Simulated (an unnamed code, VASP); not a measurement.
# InSe in two plane-wave programs, part 2 of 2

Aim: how closely do two programs agree when they are given the same cell, functional and k mesh?  The cell comes out of the VASP series on this material, whose earlier steps may have relaxed, scaled or displaced it; both programs get it as it stands.

VASP 6.6.1 and the unnamed code.

So far: The starting structure; the unnamed code: relaxation of cell and atoms, PBEsol.

## 3. VASP: relaxation of cell and atoms, PBEsol

Level of this step: PBEsol; plane waves and PAW (In_d, Se) (VASP).

The same cell, functional, mesh and smearing now go to VASP, with its own data sets and cutoff.

Lines of VASP's logs that name or quote its potential files are left out.

Contents of INCAR:

```
SYSTEM = InSe
PREC = Accurate
ENCUT = 450
EDIFF = 1E-07
NELM = 100
ISMEAR = 0
SIGMA = 0.03
LREAL = .FALSE.
ALGO = Normal
GGA = PS
NBANDS = 47
LORBIT = 11
LWAVE = .FALSE.
LCHARG = .FALSE.
KPAR = 4
IBRION = 2
NSW = 50
ISIF = 3
EDIFFG = -0.002
```

Contents of POSCAR:

```
InSe
1.0
    4.0122299081      0.0000000000      0.0000000000
   -2.0061149541      3.4746930263      0.0000000000
    0.0000000000      0.0000000000     16.8531916683
In Se
4 4
Direct
    0.3333333333      0.6666666667      0.0823725268
    0.3333333333      0.6666666667      0.9176274732
    0.0000000000      0.0000000000      0.4176347948
    0.0000000000      0.0000000000      0.5823652052
    0.3333333333      0.6666666667      0.3418245714
    0.3333333333      0.6666666667      0.6581754286
    0.6666666667      0.3333333333      0.1582028193
    0.6666666667      0.3333333333      0.8417971807
```

Contents of KPOINTS:

```
Automatic mesh
0
Gamma
6 6 2
0 0 0
```

Potentials, in the order of the species: In_d and Se (PBE family, release 64).

The run is started by

```sh
mpirun -np 4 vasp_std
```

Numbers of over 12 decimals in the logs are rounded to 6 here.

The log of the run:

```text
[banner, memory and clock lines left out]
running    4 mpi-ranks, on    1 nodes
 distrk:  each k-point on    1 cores,    4 groups
 distr:  one band on    1 cores,    1 groups

 POSCAR found type information on POSCAR InSe
 POSCAR found :  2 types and       8 ions
|                                                                             |
|               ----> ADVICE to this user running VASP <----                  |
|                                                                             |
|     You enforced a specific xc type in the INCAR file but a different       |
|     [... a line on the potential file left out ...]
|     I HOPE YOU KNOW WHAT YOU ARE DOING!                                     |
|                                                                             |

 LDA part: xc-table for (Slater+PW92), standard interpolation
 POSCAR, INCAR and KPOINTS ok, starting setup
 FFT: planning ... GRIDC
 FFT: planning ... GRID_SOFT
 FFT: planning ... GRID
 WAVECAR not read
 entering main loop
       N       E                     dE             d eps       ncg     rms          rms(c)
DAV:   1     0.745952228039E+03    0.74595E+03   -0.31390E+04  1316   0.163E+03
DAV:   2     0.802092448946E+02   -0.66574E+03   -0.64731E+03  1316   0.445E+02
DAV:   3    -0.251192912807E+02   -0.10533E+03   -0.10200E+03  1591   0.190E+02
DAV:   4    -0.318587512817E+02   -0.67395E+01   -0.66910E+01  1584   0.477E+01
DAV:   5    -0.321079459406E+02   -0.24919E+00   -0.24906E+00  1614   0.915E+00    0.992E+00
DAV:   6    -0.312391359699E+02    0.86881E+00   -0.14689E+00  1769   0.170E+01    0.562E+00
DAV:   7    -0.311848944652E+02    0.54242E-01   -0.90475E-01  1932   0.596E+00    0.133E+00
DAV:   8    -0.311763218696E+02    0.85726E-02   -0.99695E-02  1937   0.316E+00    0.975E-01
DAV:   9    -0.311767897784E+02   -0.46791E-03   -0.15855E-02  1540   0.506E-01    0.383E-01
DAV:  10    -0.311766697490E+02    0.12003E-03   -0.16695E-03  2145   0.416E-01    0.189E-01
DAV:  11    -0.311768389695E+02   -0.16922E-03   -0.70144E-04  1738   0.167E-01    0.527E-02
DAV:  12    -0.311768264755E+02    0.12494E-04   -0.69216E-05  1993   0.664E-02    0.287E-02
DAV:  13    -0.311768333483E+02   -0.68729E-05   -0.16269E-05  1864   0.206E-02    0.912E-03
DAV:  14    -0.311768334125E+02   -0.64158E-07   -0.27094E-06  1753   0.188E-02    0.266E-03
DAV:  15    -0.311768334652E+02   -0.52708E-07   -0.45915E-07  1369   0.305E-03
   1 F= -.31176833E+02 E0= -.31176833E+02  d E =-.311768E+02
 curvature:   0.00 expect dE= 0.000E+00 dE for cont linesearch  0.000E+00
 trial: gam= 0.00000 g(F)=  0.144E-05 g(S)=  0.322E-05 ort = 0.000E+00 (trialstep = 0.100E+01)
 search vector abs. value=  0.465E-05
 bond charge predicted
       N       E                     dE             d eps       ncg     rms          rms(c)
DAV:   1    -0.311768674351E+02   -0.34023E-04   -0.11287E-03  1825   0.350E-01    0.389E-02
DAV:   2    -0.311768427432E+02    0.24692E-04   -0.89797E-05  1752   0.116E-01    0.134E-02
DAV:   3    -0.311768376624E+02    0.50809E-05   -0.15986E-05  1888   0.440E-02    0.666E-03
DAV:   4    -0.311768368800E+02    0.78235E-06   -0.13697E-06  1609   0.655E-03    0.372E-03
DAV:   5    -0.311768361504E+02    0.72965E-06   -0.21328E-07  1072   0.677E-03    0.724E-04
DAV:   6    -0.311768360109E+02    0.13946E-06   -0.13781E-07   978   0.275E-03    0.462E-04
DAV:   7    -0.311768360015E+02    0.94115E-08   -0.27932E-08   924   0.129E-03
   2 F= -.31176836E+02 E0= -.31176836E+02  d E =-.253630E-05
 trial-energy change:   -0.000003  1 .order   -0.000002   -0.000005    0.000000
 step:   0.9866(harm=  0.9866)  dis= 0.00014  next Energy=   -31.176836 (dE=-0.229E-05)
 reached required accuracy - stopping structural energy minimisation
```

Parts of OUTCAR (step 3):

```text
ion  position               nearest neighbor table
   1  0.333  0.667  0.082-   7 2.65   7 2.65   7 2.65   2 2.78
   2  0.333  0.667  0.918-   8 2.65   8 2.65   8 2.65   1 2.78
   3  0.000  0.000  0.418-   5 2.65   5 2.65   5 2.65   4 2.78
   4  0.000  0.000  0.582-   6 2.65   6 2.65   6 2.65   3 2.78
   5  0.333  0.667  0.342-   3 2.65   3 2.65   3 2.65
   6  0.333  0.667  0.658-   4 2.65   4 2.65   4 2.65
   7  0.667  0.333  0.158-   1 2.65   1 2.65   1 2.65
   8  0.667  0.333  0.842-   2 2.65   2 2.65   2 2.65

  LATTYP: Found a hexagonal cell.
 ALAT       =     4.0122299081
 C/A-ratio  =     4.2004551220

 Subroutine GETGRP returns: Found 12 space group operations
 (whereof 12 operations were pure point group operations)

The static configuration has the point symmetry D_3h.

 Found     14 irreducible k-points:

   k-points           NKPTS =     14   k-points in BZ     NKDIM =     14   number of bands    NBANDS=     47

   dimension x,y,z NGX =    28 NGY =   28 NGZ =  120
   dimension x,y,z NGXF=    56 NGYF=   56 NGZF=  240

   ENCUT  =  450.0 eV  33.07 Ry    5.75 a.u.   6.94  6.94 29.15*2*pi/ulx,y,z

   NELECT =      76.0000    total number of electrons

 k-points in reciprocal lattice and weights: Automatic mesh
   0.00000000  0.00000000  0.00000000       0.014
   0.16666667  0.00000000  0.00000000       0.083
   0.33333333  0.00000000  0.00000000       0.083
   0.50000000  0.00000000  0.00000000       0.042
   0.16666667  0.16666667  0.00000000       0.083
   0.33333333  0.16666667  0.00000000       0.167
   0.33333333  0.33333333  0.00000000       0.028
   0.00000000  0.00000000  0.50000000       0.014
   0.16666667  0.00000000  0.50000000       0.083
[...]
0.33333333  0.16666667  0.50000000       0.167
   0.33333333  0.33333333  0.50000000       0.028

 average (electrostatic) potential at core
       1 -97.0716       2 -97.0716       3 -97.0658       4 -97.0658       5 -54.0829
       6 -54.0829       7 -54.0851       8 -54.0851

 E-fermi :   4.0552

 k-point     1 :       0.0000    0.0000    0.0000
  band No.  band energies     occupation
    ...
     34       2.7193      2.00000
     35       2.7193      2.00000
     36       2.8007      2.00000
     37       2.8007      2.00000
     38       3.9164      2.00000
     39       4.2550      0.00000
     40       5.5369      0.00000
     41       5.9082      0.00000
     42       5.9734      0.00000
     43       8.1281      0.00000
    ...

 k-point     2 :       0.1667    0.0000    0.0000
  band No.  band energies     occupation
    ...
     34       2.3239      2.00000
     35       2.4291      2.00000
     36       2.5495      2.00000
     37       2.8095      2.00000
     38       3.6830      2.00000
     39       5.5093      0.00000
     40       6.0092      0.00000
     41       6.5384      0.00000
     42       6.6762      0.00000
     43       7.5407      0.00000
    ...

 k-point     3 :       0.3333    0.0000    0.0000
  band No.  band energies     occupation
    ...
     34       1.9176      2.00000
     35       1.9348      2.00000
     36       2.0957      2.00000
     37       2.6451      2.00000
     38       2.9184      2.00000
     39       5.3339      0.00000
     40       5.5378      0.00000
     41       5.9456      0.00000
     42       5.9535      0.00000
     43       7.6147      0.00000
    ...

  Total       -0.0032592     -0.0032592     -0.0007536      0.0000000      0.0000000     -0.0000000
  in kB       -0.0222200     -0.0222200     -0.0051380      0.0000000      0.0000000     -0.0000000
  external PRESSURE =      -0.0165260 kB  Pullay stress =       0.0000000 kB

  energy-cutoff  :      450.00
  volume of cell :      235.00
      direct lattice vectors                 reciprocal lattice vectors
     4.012398782 -0.000000000  0.000000000     0.249227471  0.143891547 -0.000000000
    -2.006199391  3.474839276 -0.000000000     0.000000000  0.287783095 -0.000000000
     0.000000000  0.000000000 16.855313718     0.000000000  0.000000000  0.059328472

 POSITION                                       TOTAL-FORCE (eV/Angst)
 -----------------------------------------------------------------------------------
     -0.00000      2.31656      1.38845         0.000000      0.000000      0.000131
     -0.00000      2.31656     15.46686         0.000000     -0.000000     -0.000131
      4.01240     -0.00000      7.03922        -0.000000      0.000000     -0.000915
      4.01240     -0.00000      9.81609        -0.000000     -0.000000      0.000915
     -0.00000      2.31656      5.76146        -0.000000      0.000000     -0.000571
     -0.00000      2.31656     11.09385         0.000000     -0.000000      0.000571
      2.00620      1.15828      2.66661        -0.000000      0.000000     -0.000829
      2.00620      1.15828     14.18871         0.000000      0.000000      0.000829
 -----------------------------------------------------------------------------------
    total drift:                                0.000001     -0.000001     -0.000000

  FREE ENERGIE OF THE ION-ELECTRON SYSTEM (eV)
  ---------------------------------------------------
  free  energy   TOTEN  =       -31.1768360015 eV

  energy  without entropy=      -31.1768360015  energy(sigma->0) =      -31.17683600

 reached required accuracy - stopping structural energy minimisation

 total charge
# of ion       s       p       d       tot
------------------------------------------
    1        0.858   0.674   9.885  11.416
    2        0.858   0.674   9.885  11.416
    3        0.859   0.675   9.885  11.418
    4        0.859   0.675   9.885  11.418
    5        1.474   2.323   0.023   3.820
    6        1.474   2.323   0.023   3.820
    7        1.475   2.323   0.023   3.820
    8        1.475   2.323   0.023   3.820
--------------------------------------------------
tot          9.331  11.988  39.631  60.950

[... 3 further parts left out ...]
```

CONTCAR:

```
InSe
   1.00000000000000
     4.0123987822338849   -0.0000000000000024    0.0000000000000000
    -2.0061993911669465    3.4748392755899955   -0.0000000000000000
     0.0000000000000000    0.0000000000000000   16.8553137179390298
  In              Se
     4     4
Direct
     0.3333333332999970    0.6666666667000030    0.0823747415763295
     0.3333333332999970    0.6666666667000030    0.9176252584236705
     1.0000000000000000    0.0000000000000000    0.4176262786241329
     1.0000000000000000    0.0000000000000000    0.5823737213758671
     0.3333333332999970    0.6666666667000030    0.3418185795884563
     0.3333333332999970    0.6666666667000030    0.6581814204115437
     0.6666666667000030    0.3333333332999970    0.1582057436446688
     0.6666666667000030    0.3333333332999970    0.8417942563553312
```

## 4. Comparison

Known differences besides the PAW data sets themselves: both relaxations stop at a tolerance, which leaves soft axes loose, and VASP keeps its plane-wave basis; the data sets hold 116 valence electrons in the unnamed code (default PAW (the set named soft_2) files) and 76 in VASP; the cutoff is 420 eV in the unnamed code and 450 eV in VASP; the unnamed code makes its cores anew for this functional, VASP keeps those of its PBE data sets; VASP leaves aspherical gradient terms in its spheres out (LASPH is not set), the unnamed code keeps them; the unnamed code adds a Pulay correction to the stress that steers its cell, VASP none. Total energies have different zeros and are not compared.

Both answers:

```
                                         quantity  unnamed   VASP  difference
                                      volume (Å³)  234.74  235.00     -0.11 %
edge a after relaxation, in the typed setting (Å)   4.011   4.012     -0.04 %
edge c after relaxation, in the typed setting (Å)  16.852  16.855     -0.02 %
```

The walks stopped with 0.00 GPa left in the unnamed code and 0.00 GPa in VASP; each walk ends within a tolerance, so the volume difference is uncertain by about these residues over the bulk modulus, most in soft cells.

## 5. The unnamed code: relaxation of cell and atoms, PBE

The relaxed volume is the usual yardstick between codes: its relative difference is about their pressure difference at one cell divided by the bulk modulus. The cell compared in this pair holds 269.28 Å³, against 234.95 Å³ for the pair before.

The cell comes out of the VASP series on this material, whose earlier steps may have relaxed, scaled or displaced it; both programs get it as it stands.

Contents of input.yaml:

```yaml
crystal:
  lattice:
    - [4.0899727526, 0.0, 0.0]
    - [-2.0449863763, 3.5420203046, 0.0]
    - [0.0, 0.0, 18.5880695857]
  atoms:
    - { symbol: In, position: [0.3333333333, 0.6666666667, 0.0760259002] }
    - { symbol: In, position: [0.3333333333, 0.6666666667, 0.9239740998] }
    - { symbol: In, position: [0.0, 0.0, 0.4239856296] }
    - { symbol: In, position: [0.0, 0.0, 0.5760143704] }
    - { symbol: Se, position: [0.3333333333, 0.6666666667, 0.3554642873] }
    - { symbol: Se, position: [0.3333333333, 0.6666666667, 0.6445357127] }
    - { symbol: Se, position: [0.6666666667, 0.3333333333, 0.1445518206] }
    - { symbol: Se, position: [0.6666666667, 0.3333333333, 0.8554481794] }
hamiltonian:
  xc: pbe
  pseudopotentials: { kind: paw }
kpoints:
  mp_grid: { grid: [6, 6, 2] }
scf:
  occupations: { method: gaussian, width: 0.03 }
relax:
  f_tol: 0.01
  max_steps: 60
  cell: { stress_tol: 0.05 }
output:
  forces: true
  stress: true
```

The run is started by

```sh
dft run input.yaml --threads 4 --pin off --max-ram 9216MiB --backend cpu --events-out ev --progress --plain --runs-dir out
```

The log of the run:

```text
[...]
Crystal: 8 atoms, lattice volume = 269.281 Å³
Basis set: ecut = 420 eV, 5211 PW (Γ), exchange–correlation on 60×60×250 points (8 copies of the dense FFT grid, shifted against one another)
Bands: 70, of which v1, the nominal top of the filled ones, is band 58 counted from 1 (57 counted from 0)
Symmetry: 12 space group operations
[...]
k-points: 14 of 72 (time reversal used)
[...]
- [4.089312, 0.0, 0.0]
    - [-2.044656, 3.541448, 0.0]
    - [0.0, 0.0, 18.590273]
  atoms:
    - { symbol: In, position: [0.333333, 0.666667, 0.076008] }
    - { symbol: In, position: [0.333333, 0.666667, 0.923992] }
[...]
- { symbol: Se, position: [0.333333, 0.666667, 0.355583] }
    - { symbol: Se, position: [0.333333, 0.666667, 0.644417] }
    - { symbol: Se, position: [0.666667, 0.333333, 0.144415] }
    - { symbol: Se, position: [0.666667, 0.333333, 0.855585] }
[key lines of the parts left out:]
SCF converged after 3 iterations
Free energy (F): -44271.891209 eV
Fermi energy:    5.666028 eV
P = ⅓ Tr σ = -0.0006 GPa (-0.006 kbar)
```

It took 19 s on 4 threads of Arm Neoverse V1, shared host; peak memory 0.79 GiB.

## 6. VASP: relaxation of cell and atoms, PBE

The same cell, functional, mesh and smearing now go to VASP, with its own data sets and cutoff.

INCAR: that of step 3 with these lines changed.

```diff
@@ -9,3 +9,3 @@
 ALGO = Normal
-GGA = PS
+GGA = PE
 NBANDS = 47
```

Contents of POSCAR:

```
InSe
1.0
    4.0899727526      0.0000000000      0.0000000000
   -2.0449863763      3.5420203046      0.0000000000
    0.0000000000      0.0000000000     18.5880695857
In Se
4 4
Direct
    0.3333333333      0.6666666667      0.0760259002
    0.3333333333      0.6666666667      0.9239740998
    0.0000000000      0.0000000000      0.4239856296
    0.0000000000      0.0000000000      0.5760143704
    0.3333333333      0.6666666667      0.3554642873
    0.3333333333      0.6666666667      0.6445357127
    0.6666666667      0.3333333333      0.1445518206
    0.6666666667      0.3333333333      0.8554481794
```

KPOINTS is that of step 3.

The run is started by

```sh
mpirun -np 4 vasp_std
```

The log of the run:

```text
[banner, memory and clock lines left out]
running    4 mpi-ranks, on    1 nodes
[...]
LDA part: xc-table for (Slater+PW92), standard interpolation
 POSCAR, INCAR and KPOINTS ok, starting setup
[...]
entering main loop
       N       E                     dE             d eps       ncg     rms          rms(c)
DAV:   1     0.729342796569E+03    0.72934E+03   -0.31155E+04  1316   0.156E+03
DAV:   2     0.805179781631E+02   -0.64882E+03   -0.62941E+03  1331   0.421E+02
DAV:   3    -0.227156083843E+02   -0.10323E+03   -0.10040E+03  1631   0.185E+02
DAV:   4    -0.291453274755E+02   -0.64297E+01   -0.63892E+01  1576   0.471E+01
[...]
DAV:  16    -0.284337006262E+02   -0.13243E-06   -0.96510E-08  1128   0.252E-03    0.682E-04
DAV:  17    -0.284337007338E+02   -0.10763E-06   -0.29835E-08   969   0.150E-03    0.263E-04
DAV:  18    -0.284337007361E+02   -0.23047E-08   -0.13308E-08   952   0.119E-03
   1 F= -.28433701E+02 E0= -.28433701E+02  d E =-.284337E+02
[...]
N       E                     dE             d eps       ncg     rms          rms(c)
DAV:   1    -0.284337051713E+02   -0.44375E-05   -0.26995E-04  2058   0.133E-01    0.144E-02
DAV:   2    -0.284337026024E+02    0.25689E-05   -0.11923E-05  1840   0.381E-02    0.470E-03
DAV:   3    -0.284337018321E+02    0.77034E-06   -0.17814E-06  1760   0.145E-02    0.225E-03
DAV:   4    -0.284337014592E+02    0.37286E-06   -0.10425E-07   945   0.235E-03    0.108E-03
DAV:   5    -0.284337010710E+02    0.38829E-06   -0.56885E-08   945   0.157E-03    0.294E-04
DAV:   6    -0.284337010186E+02    0.52371E-07   -0.17068E-08   938   0.111E-03
   2 F= -.28433701E+02 E0= -.28433701E+02  d E =-.282483E-06
 trial-energy change:   -0.000000  1 .order   -0.000000   -0.000001    0.000000
 step:   0.9024(harm=  0.9024)  dis= 0.00010  next Energy=   -28.433701 (dE=-0.500E-06)
 reached required accuracy - stopping structural energy minimisation
```

OUTCAR, selected parts (step 6):

```text
  Total       -0.0050160     -0.0050160      0.0009306      0.0000000     -0.0000000      0.0000000
  in kB       -0.0298419     -0.0298419      0.0055364      0.0000000     -0.0000000      0.0000000
  external PRESSURE =      -0.0180491 kB  Pullay stress =       0.0000000 kB

 POSITION                                       TOTAL-FORCE (eV/Angst)
 -----------------------------------------------------------------------------------
     -0.00000      2.36139      1.41312        -0.000000      0.000000     -0.000380
     -0.00000      2.36139     17.17565         0.000000     -0.000000      0.000380
     -2.04503      3.54209      7.88142         0.000000     -0.000000     -0.000261
      0.00000      0.00000     10.70734         0.000000     -0.000000      0.000261
     -0.00000      2.36139      6.60758         0.000000     -0.000000      0.000065
     -0.00000      2.36139     11.98118         0.000000     -0.000000     -0.000065
      2.04503      1.18070      2.68704         0.000000     -0.000000     -0.001204
      2.04503      1.18070     15.90172        -0.000000     -0.000000      0.001204
 -----------------------------------------------------------------------------------
    total drift:                               -0.000002      0.000001     -0.000000

  FREE ENERGIE OF THE ION-ELECTRON SYSTEM (eV)
  ---------------------------------------------------
  free  energy   TOTEN  =       -28.4337010186 eV

  energy  without entropy=      -28.4337010186  energy(sigma->0) =      -28.43370102

[... 2 parts as in an earlier step ...]

[... 2 further parts left out ...]
[key lines of the parts left out:]
E-fermi :   2.7083
```

## 7. Comparison

Both answers:

```
                                         quantity  unnamed   VASP  difference
                                      volume (Å³)  269.23  269.30     -0.03 %
edge a after relaxation, in the typed setting (Å)   4.089   4.090     -0.02 %
edge c after relaxation, in the typed setting (Å)  18.590  18.589     +0.01 %
```

The walks stopped with 0.00 GPa left in the unnamed code and 0.00 GPa in VASP; each walk ends within a tolerance, so the volume difference is uncertain by about these residues over the bulk modulus, most in soft cells.

## 8. What came out

| Property | Result |
| --- | --- |
| difference in volume (relaxation of cell and atoms, PBEsol) | -0.11 % |
| difference in volume (relaxation of cell and atoms, PBE) | -0.028 % |

**Reading.** The difference in volume is -0.11 % (relaxation of cell and atoms, PBEsol), within the 1.2 % picked in this series as the mark of a large difference, as far as the stopping tolerances let one tell. How closely two codes agree says nothing of how well the functional describes the real material.

[Lines on the potential files, build, host, timing and source positions are cut from VASP's logs without a mark.]

[Logs are printed without paths, hosts, clocks, repeated set-up lines and the standing remarks that a program may print on its own settings, such as how far it seeks lower states.]

[Hosts, paths, dates, database ids (printed as entryN), source tags and the programs' standing remarks are cut or masked in the printed files.]
